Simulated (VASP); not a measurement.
# B2Ru (Pmmn) in VASP: notebook

The runs below take B2Ru through single point, with PBEsol.

Program: VASP 6.6.1. These are calculated values, not measurements. Logs are shortened: lines on timing, memory, paths and dates and some standing lists are left out, and cuts for length are marked.

## (1) The crystal as given

Symmetry: Pmmn, No. 59, orthorhombic system. Conventional cell: a = 2.908 Å, b = 4.715 Å, c = 4.106 Å, α = 90.00°, β = 90.00°, γ = 90.00°. Around B (site symmetry m) lie 3 B at 1.80 to 1.93 Å. Ru (site symmetry mm2) has 8 B at 2.20 to 2.29 Å as nearest neighbours.

## (2) Single point, PBEsol

The input, INCAR:

```
ALGO = Normal ; EDIFF = 1E-7
ENCUT = 520 ; GGA = PS
ISIF = 2 ; ISMEAR = -1
LASPH = T ; LCHARG = F
LREAL = F ; LWAVE = F
NBANDS = 29 ; NELM = 100
PREC = Accurate ; SIGMA = 0.1
```

The input, KPOINTS:

```
k-points
0
Gamma
  4 6 5
```

The input, POSCAR:

```
B2Ru
1.0
    4.7152371300      0.0000000000      0.0000000000
    0.0000000000      2.9083217200      0.0000000000
    0.0000000000      0.0000000000      4.1061645200
B Ru
4 2
Direct
    0.0590000000      0.2500000000      0.6390000000
    0.4410000000      0.2500000000      0.6390000000
    0.5590000000      0.7500000000      0.3610000000
    0.9410000000      0.7500000000      0.3610000000
    0.2500000000      0.2500000000      0.1508000000
    0.7500000000      0.7500000000      0.8492000000
```

Potentials or basis: VASP PAW PBE potentials, release 64 (B, Ru_pv).

On the command line:

```bash
cat potpaw_PBE.64/B/POTCAR potpaw_PBE.64/Ru_pv/POTCAR > POTCAR
mpirun -np 1 vasp_std > vasp.out
```

OUTCAR:

```text
EDIFF = 1E-7
   ENCUT = 520
   GGA = PS
   ISIF = 2
   ISMEAR = -1
   LASPH = T
   LREAL = F
   NELM = 100
   PREC = Accurate

 ion  position               nearest neighbor table
   1  0.059  0.250  0.639-   2 1.80   4 1.93   4 1.93   5 2.20   6 2.23   6 2.23   5 2.29
   2  0.441  0.250  0.639-   1 1.80   3 1.93   3 1.93   5 2.20   6 2.23   6 2.23   5 2.29
   3  0.559  0.750  0.361-   4 1.80   2 1.93   2 1.93   6 2.20   5 2.23   5 2.23   6 2.29
   4  0.941  0.750  0.361-   3 1.80   1 1.93   1 1.93   6 2.20   5 2.23   5 2.23   6 2.29
   5  0.250  0.250  0.151-   1 2.20   2 2.20   3 2.23   4 2.23   3 2.23   4 2.23   1 2.29   2 2.29
                             6 3.03   6 3.03   6 3.03   6 3.03
   6  0.750  0.750  0.849-   3 2.20   4 2.20   1 2.23   2 2.23   1 2.23   2 2.23   3 2.29   4 2.29
                             5 3.03   5 3.03   5 3.03   5 3.03

  LATTYP: Found a simple orthorhombic cell.
 ALAT       =     2.9083217200
 B/A-ratio  =     1.4118673638
 C/A-ratio  =     1.6212914471

  Lattice vectors:

 A1 = (   0.0000000000,   2.9083217200,   0.0000000000)
 A2 = (   0.0000000000,   0.0000000000,   4.1061645200)
 A3 = (   4.7152371300,   0.0000000000,   0.0000000000)

Analysis of symmetry for initial positions (statically):
=====================================================================
 Subroutine PRICEL returns:
 Original cell was already a primitive cell.

 Routine SETGRP: Setting up the symmetry group for a
 simple orthorhombic supercell.

 Subroutine GETGRP returns: Found  8 space group operations
 (whereof  2 operations were pure point group operations)
 out of a pool of  8 trial point group operations.

The static configuration has the point symmetry S_2 .
 The point group associated with its full space group is D_2h.

Analysis of symmetry for dynamics (positions and initial velocities):
=====================================================================
 Subroutine PRICEL returns:
 Original cell was already a primitive cell.

 Routine SETGRP: Setting up the symmetry group for a
 simple orthorhombic supercell.

 Subroutine GETGRP returns: Found  8 space group operations
 (whereof  2 operations were pure point group operations)
 out of a pool of  8 trial point group operations.

The dynamic configuration has the point symmetry S_2 .
 The point group associated with its full space group is D_2h.

 Subroutine INISYM returns: Found  8 space group operations
 (whereof  2 operations are pure point group operations),
 and found     1 'primitive' translations

----------------------------------------------------------------------------------------

                                     Primitive cell

  volume of cell :      56.3096

  direct lattice vectors                    reciprocal lattice vectors
     4.715237130  0.000000000  0.000000000     0.212078411  0.000000000  0.000000000
     0.000000000  2.908321720  0.000000000     0.000000000  0.343840915  0.000000000
     0.000000000  0.000000000  4.106164520     0.000000000  0.000000000  0.243536272

  length of vectors
     4.715237130  2.908321720  4.106164520     0.212078411  0.343840915  0.243536272

  position of ions in fractional coordinates (direct lattice)
     0.059000000  0.250000000  0.639000000
     0.441000000  0.250000000  0.639000000
     0.559000000  0.750000000  0.361000000
     0.941000000  0.750000000  0.361000000
     0.250000000  0.250000000  0.150800000
     0.750000000  0.750000000  0.849200000

  ion indices of the primitive-cell ions
   primitive index   ion index
                 1           1
                 2           2
                 3           3
                 4           4
                 5           5
                 6           6

----------------------------------------------------------------------------------------

 KPOINTS: k-points

Automatic generation of k-mesh.
 Grid dimensions read from file:
 generate k-points for:    4    6    5

 Generating k-lattice:

  Cartesian coordinates                     Fractional coordinates (reciprocal lattice)
     0.053019603  0.000000000  0.000000000     0.250000000  0.000000000  0.000000000
     0.000000000  0.057306819  0.000000000     0.000000000  0.166666667  0.000000000
     0.000000000  0.000000000  0.048707254     0.000000000  0.000000000  0.200000000

  Length of vectors
     0.053019603  0.057306819  0.048707254

  Shift w.r.t. Gamma in fractional coordinates (k-lattice)
     0.000000000  0.000000000  0.000000000

 Subroutine IBZKPT returns following result:
 ===========================================

 Found     36 irreducible k-points:

 Following reciprocal coordinates:
            Coordinates               Weight
  0.000000  0.000000  0.000000      1.000000
  0.250000  0.000000  0.000000      2.000000
  0.500000  0.000000  0.000000      1.000000
  0.000000  0.166667  0.000000      2.000000
  0.250000  0.166667  0.000000      4.000000
  0.500000  0.166667  0.000000      2.000000
[... 65 lines left out ...]
  ext. energy  EPLUGINS =         0.00000000
  ---------------------------------------------------
  free energy    TOTEN  =       -50.24725144 eV

  energy without entropy =      -50.20082188  energy(sigma->0) =      -50.22403666

 E-fermi :   9.7928     XC(G=0): -13.0195

 val. band max:        9.7740247531   @ k =   0.2500   0.5000   0.0000
 cond. band min:       9.7935200928   @ k =   0.0000   0.5000   0.4000
 fundamental gap:      0.0194953397
 Fermi energy:         9.7927876838

 k-point     1 :       0.0000    0.0000    0.0000
  band No.  band energies     occupation
      1     -33.8749      2.00000
      2     -33.8419      2.00000
      3     -33.6327      2.00000
      4     -33.4340      2.00000
      5     -33.3829      2.00000
      6     -33.3276      2.00000
[... 21 lines left out ...]
     28      17.0445      0.00000
     29      17.2449      0.00000

 k-point     2 :       0.2500    0.0000    0.0000
  band No.  band energies     occupation
      1     -33.8737      2.00000
      2     -33.8527      2.00000
      3     -33.5981      2.00000
      4     -33.4599      2.00000
      5     -33.3748      2.00000
      6     -33.3357      2.00000
[... 21 lines left out ...]
     28      17.3048      0.00000
     29      17.3641      0.00000

 k-point     3 :       0.5000    0.0000    0.0000
  band No.  band energies     occupation
      1     -33.8673      2.00000
      2     -33.8673      2.00000
      3     -33.5253      2.00000
      4     -33.5253      2.00000
      5     -33.3553      2.00000
      6     -33.3553      2.00000
[... 21 lines left out ...]
     28      17.6707      0.00000
     29      18.1709      0.00000

 k-point     4 :       0.0000    0.1667    0.0000
  band No.  band energies     occupation
      1     -33.8666      2.00000
      2     -33.8386      2.00000
      3     -33.6121      2.00000
      4     -33.4447      2.00000
      5     -33.4399      2.00000
      6     -33.3978      2.00000
[... 21 lines left out ...]
     28      17.0321      0.00000
     29      18.1304      0.00000

 k-point     5 :       0.2500    0.1667    0.0000
  band No.  band energies     occupation
      1     -33.8650      2.00000
      2     -33.8464      2.00000
      3     -33.5878      2.00000
      4     -33.4717      2.00000
      5     -33.4335      2.00000
      6     -33.3958      2.00000
[... 21 lines left out ...]
     28      17.9457      0.00000
     29      17.9781      0.00000
[... 510 lines left out ...]
     28      16.3438      0.00000
     29      18.2560      0.00000

 k-point    22 :       0.0000    0.5000    0.2000
  band No.  band energies     occupation
      1     -33.8399      2.00000
      2     -33.8399      2.00000
      3     -33.6125      2.00000
      4     -33.6125      2.00000
      5     -33.5039      2.00000
      6     -33.5039      2.00000
[... 21 lines left out ...]
     28      16.1815      0.00000
     29      18.9319      0.00000

 k-point    23 :       0.2500    0.5000    0.2000
  band No.  band energies     occupation
      1     -33.8370      2.00000
      2     -33.8370      2.00000
      3     -33.6338      2.00000
      4     -33.6338      2.00000
      5     -33.4856      2.00000
      6     -33.4856      2.00000
[... 21 lines left out ...]
     28      17.0200      0.00000
     29      18.0325      0.00000

 k-point    24 :       0.5000    0.5000    0.2000
  band No.  band energies     occupation
      1     -33.8338      2.00000
      2     -33.8338      2.00000
      3     -33.6513      2.00000
      4     -33.6513      2.00000
      5     -33.4713      2.00000
      6     -33.4713      2.00000
[... 21 lines left out ...]
     28      15.6787      0.00000
     29      17.9566      0.00000

 [... further k-points ...]

------------------------ aborting loop because EDIFF is reached ----------------------------------------

  FORCE on cell =-STRESS in cart. coord.  units (eV):
  Direction    XX          YY          ZZ          XY          YZ          ZX
  --------------------------------------------------------------------------------------
  -------------------------------------------------------------------------------------
  Total       -5.3426304     -5.8193590     -6.6472149      0.0000000      0.0000000      0.0000000
  in kB     -152.0139272   -165.5782929   -189.1332860      0.0000000      0.0000000      0.0000000
  external PRESSURE =    -168.9085020 kB  Pullay stress =       0.0000000 kB

 VOLUME and BASIS-vectors are now :
 -----------------------------------------------------------------------------
  energy-cutoff  :      520.00
  volume of cell :       56.31
      direct lattice vectors                 reciprocal lattice vectors
     4.715237130  0.000000000  0.000000000     0.212078411  0.000000000  0.000000000
     0.000000000  2.908321720  0.000000000     0.000000000  0.343840915  0.000000000
     0.000000000  0.000000000  4.106164520     0.000000000  0.000000000  0.243536272

 POSITION                                       TOTAL-FORCE (eV/Angst)
 -----------------------------------------------------------------------------------
      0.27820      0.72708      2.62384        -0.421531     -0.000000     -0.115808
      2.07942      0.72708      2.62384         0.421531      0.000000     -0.115808
      2.63582      2.18124      1.48233        -0.421531     -0.000000      0.115808
      4.43704      2.18124      1.48233         0.421531     -0.000000      0.115808
      1.17881      0.72708      0.61921         0.000000      0.000000      0.610194
      3.53643      2.18124      3.48695         0.000000     -0.000000     -0.610194
 -----------------------------------------------------------------------------------
    total drift:                                0.000000      0.000000      0.000000

  FREE ENERGIE OF THE ION-ELECTRON SYSTEM (eV)
  ---------------------------------------------------
  free  energy   TOTEN  =       -50.2472514356 eV

  energy  without entropy=      -50.2008218840  energy(sigma->0) =      -50.22403666
```

Wall time 39 s (1 thread of Intel Xeon Platinum 8259CL at 2.50GHz (Skylake/Cascade Lake), shared host); peak memory 0.2 GiB.

Results:

| Property | Result |
| --- | --- |
| Free energy | -50.2473 eV |
| Pressure | -16.9 GPa |
| Largest force | 0.610 eV/Å |
| Band gap on the k mesh | none (metal or under the smearing width) |

Forces in eV/Å, atoms in the order of the input:
```
B   -0.422  0.000 -0.116
B    0.422  0.000 -0.116
B   -0.422  0.000  0.116
B    0.422  0.000  0.116
Ru   0.000  0.000  0.610
Ru   0.000  0.000 -0.610
```

Caveat: the k mesh is coarse (spacing up to 0.36 Å⁻¹), so the values aren't converged; so large a pressure means that the cell lies far from this level's equilibrium, or that cutoff or potentials fall short; the potentials were made for another functional, which shifts forces and pressure.

## (3) Single point, PBEsol

The input, INCAR:

```
PREC = Accurate
ENCUT = 520
EDIFF = 1E-6
ISMEAR = 1
SIGMA = 0.001
LREAL = False
LASPH = True
NELM = 60
ALGO = Normal
ISIF = 2
LWAVE = False
LCHARG = False
GGA = PS
NBANDS = 29
```

The input, KPOINTS:

```
regular mesh
0
Gamma
  4 6 5
```

POSCAR is that of step 2.

Potentials or basis: VASP PAW PBE potentials, release 64 (B, Ru_pv).

On the command line:

```bash
cat potpaw_PBE.64/B/POTCAR potpaw_PBE.64/Ru_pv/POTCAR > POTCAR
mpirun -np 1 vasp_std > vasp.out
```

Run time: 37 s. Hardware: 1 thread of Intel Xeon Platinum 8259CL at 2.50GHz (Skylake/Cascade Lake), shared host; peak memory 0.19 GiB.

The run converged. Its results:

- Free energy: -50.2240 eV
- Pressure: -17.0 GPa
- Largest force: 0.680 eV/Å
- Band gap on the k mesh: none (metal or under the smearing width)

Forces in eV/Å, atoms in the order of the input:
```
B   -0.364  0.000 -0.105
B    0.364  0.000 -0.105
B   -0.364  0.000  0.105
B    0.364  0.000  0.105
Ru   0.000  0.000  0.680
Ru   0.000  0.000 -0.680
```

Stress tensor (GPa, compression positive):
```
-15.34   0.00   0.00
  0.00 -16.60   0.00
  0.00   0.00 -19.02
```

Levels at points of the mesh, in eV from the Fermi level:
```
           k point  band 18  band 19  band 20  band 21  band 22  band 23
(0.00, 0.00, 0.00)    -2.05    -1.64    -1.02     0.05     1.66     3.68
(0.50, 0.00, 0.00)    -2.81    -2.03    -2.03     2.12     2.12     2.50
(0.00, 0.50, 0.00)    -2.13     0.56     0.56     1.59     1.59     1.62
(0.50, 0.50, 0.00)    -3.50    -0.25    -0.25     1.34     1.34     3.31
```

Caveat: the k mesh is coarse (spacing up to 0.36 Å⁻¹), so the values aren't converged; so large a pressure means that the cell lies far from this level's equilibrium, or that cutoff or potentials fall short; the potentials were made for another functional, which shifts forces and pressure.

## (4) Single point, PBEsol

The input, INCAR:

```
SYSTEM = B2Ru
  ALGO = Normal
  EDIFF = 1E-6
  ENCUT = 520
  GGA = PS
  ISIF = 2
  ISMEAR = 1
  ISYM = 0
  LASPH = .True.
  LCHARG = .False.
  LREAL = .False.
  LWAVE = .False.
  NBANDS = 29
  NELM = 80
  PREC = Accurate
  SIGMA = 0.05
```

The input, KPOINTS:

```
k-points
0
Gamma
  4 6 5
  0 0 0
```

POSCAR is that of step 3.

On the command line:

```bash
cat potpaw_PBE.64/B/POTCAR potpaw_PBE.64/Ru_pv/POTCAR > POTCAR
mpirun -np 1 vasp_std > vasp.out
```

It took 71 s on 1 thread of Intel Xeon Platinum 8259CL at 2.50GHz (Skylake/Cascade Lake), shared host; peak memory 0.22 GiB.

It converged, with:

```yaml
Free_energy: -50.2243 eV
Pressure: -17.0 GPa
Largest_force: 0.692 eV/Å
Band_gap_on_the_k_mesh: none (metal or under the smearing width)
```

Forces in eV/Å, atoms in the order of the input:
```
B   -0.355  0.000 -0.110
B    0.355  0.000 -0.110
B   -0.355  0.000  0.110
B    0.355  0.000  0.110
Ru   0.000  0.000  0.692
Ru   0.000  0.000 -0.692
```

Stress tensor (GPa, compression positive):
```
-15.39   0.00   0.00
  0.00 -16.70   0.00
  0.00   0.00 -18.94
```

Levels at points of the mesh, in eV from the Fermi level:
```tsv
k point	band 17	band 18	band 19	band 20	band 21	band 22	band 23	band 24
(0.00, 0.00, 0.00)	-2.88	-2.06	-1.64	-1.03	0.05	1.65	3.67	4.08
(0.50, 0.00, 0.00)	-2.82	-2.82	-2.04	-2.04	2.11	2.11	2.49	2.49
(0.00, 0.50, 0.00)	-2.14	-2.14	0.54	0.54	1.59	1.59	1.61	1.61
(0.50, 0.50, 0.00)	-3.51	-3.51	-0.26	-0.26	1.33	1.33	3.30	3.30
```

Caveat: the k mesh is coarse (spacing up to 0.36 Å⁻¹), so the values aren't converged; so large a pressure means that the cell lies far from this level's equilibrium, or that cutoff or potentials fall short; the potentials were made for another functional, which shifts forces and pressure.

## (5) Single point, PBEsol

The input, INCAR:

```
SYSTEM = B2Ru
PREC = Accurate
ENCUT = 520
EDIFF = 1E-7
ISMEAR = -1
SIGMA = 0.1
LREAL = .FALSE.
LASPH = .TRUE.
NELM = 80
ALGO = Normal
ISIF = 2
LWAVE = .FALSE.
LCHARG = .FALSE.
GGA = PS
NBANDS = 29
```

The input, KPOINTS:

```
Automatic mesh
0
G
  4 6 5
  0 0 0
```

POSCAR is that of step 4.

On the command line:

```bash
cat potpaw_PBE.64/B/POTCAR potpaw_PBE.64/Ru_pv/POTCAR > POTCAR
mpirun -np 1 vasp_std > vasp.out
```

Wall time 39 s (1 thread of Intel Xeon Platinum 8259CL at 2.50GHz (Skylake/Cascade Lake), shared host); peak memory 0.2 GiB.

The run converged. Its results:

- Free energy: -50.2473 eV
- Pressure: -16.9 GPa
- Largest force: 0.610 eV/Å
- Band gap on the k mesh: none (metal or under the smearing width)

Forces in eV/Å, atoms in the order of the input:
```
B   -0.422  0.000 -0.116
B    0.422  0.000 -0.116
B   -0.422  0.000  0.116
B    0.422  0.000  0.116
Ru   0.000  0.000  0.610
Ru   0.000  0.000 -0.610
```

Stress tensor (GPa, compression positive):
```
-15.20   0.00   0.00
  0.00 -16.56   0.00
  0.00   0.00 -18.91
```

Levels at points of the mesh, in eV from the Fermi level:
| k point | band 16 | band 17 | band 18 | band 19 | band 20 | band 21 | band 22 | band 23 | band 24 | band 25 |
| --- | --- | --- | --- | --- | --- | --- | --- | --- | --- | --- |
| (0.00, 0.00, 0.00) | -2.92 | -2.87 | -2.06 | -1.63 | -1.02 | 0.06 | 1.66 | 3.68 | 4.09 | 4.28 |
| (0.50, 0.00, 0.00) | -3.10 | -2.81 | -2.81 | -2.03 | -2.03 | 2.12 | 2.12 | 2.50 | 2.50 | 4.49 |
| (0.00, 0.50, 0.00) | -4.57 | -2.13 | -2.13 | 0.55 | 0.55 | 1.60 | 1.60 | 1.62 | 1.62 | 6.24 |
| (0.50, 0.50, 0.00) | -3.52 | -3.50 | -3.50 | -0.26 | -0.26 | 1.34 | 1.34 | 3.31 | 3.31 | 4.89 |

Caveat: the k mesh is coarse (spacing up to 0.36 Å⁻¹), so the values aren't converged; so large a pressure means that the cell lies far from this level's equilibrium, or that cutoff or potentials fall short; the potentials were made for another functional, which shifts forces and pressure.

## (6) The runs side by side

| smearing | gap on the mesh (eV) | pressure (GPa) | largest force (eV/Å) |
| --- | --- | --- | --- |
| fermi-dirac 0.1 eV | none | -16.9 | 0.61 |
| methfessel-paxton 0.001 eV | none | -17.0 | 0.68 |
| methfessel-paxton 0.05 eV | none | -17.0 | 0.69 |

Alike in all rows: task single point; level PBEsol; potentials or basis VASP PAW PBE potentials, release 64 (B, Ru_pv); no spin polarisation; cell as given; k mesh 4 × 6 × 5; cutoff (eV) 520; the mesh is coarse, so values aren't converged.

Caveats: all runs use coarse meshes; so large a pressure means that the cell lies far from this level's equilibrium, or that cutoff or potentials fall short; the potentials were made for another functional, which shifts forces and pressure.

Total energies depend on the potentials used, so only differences within one code and one set of settings carry meaning.
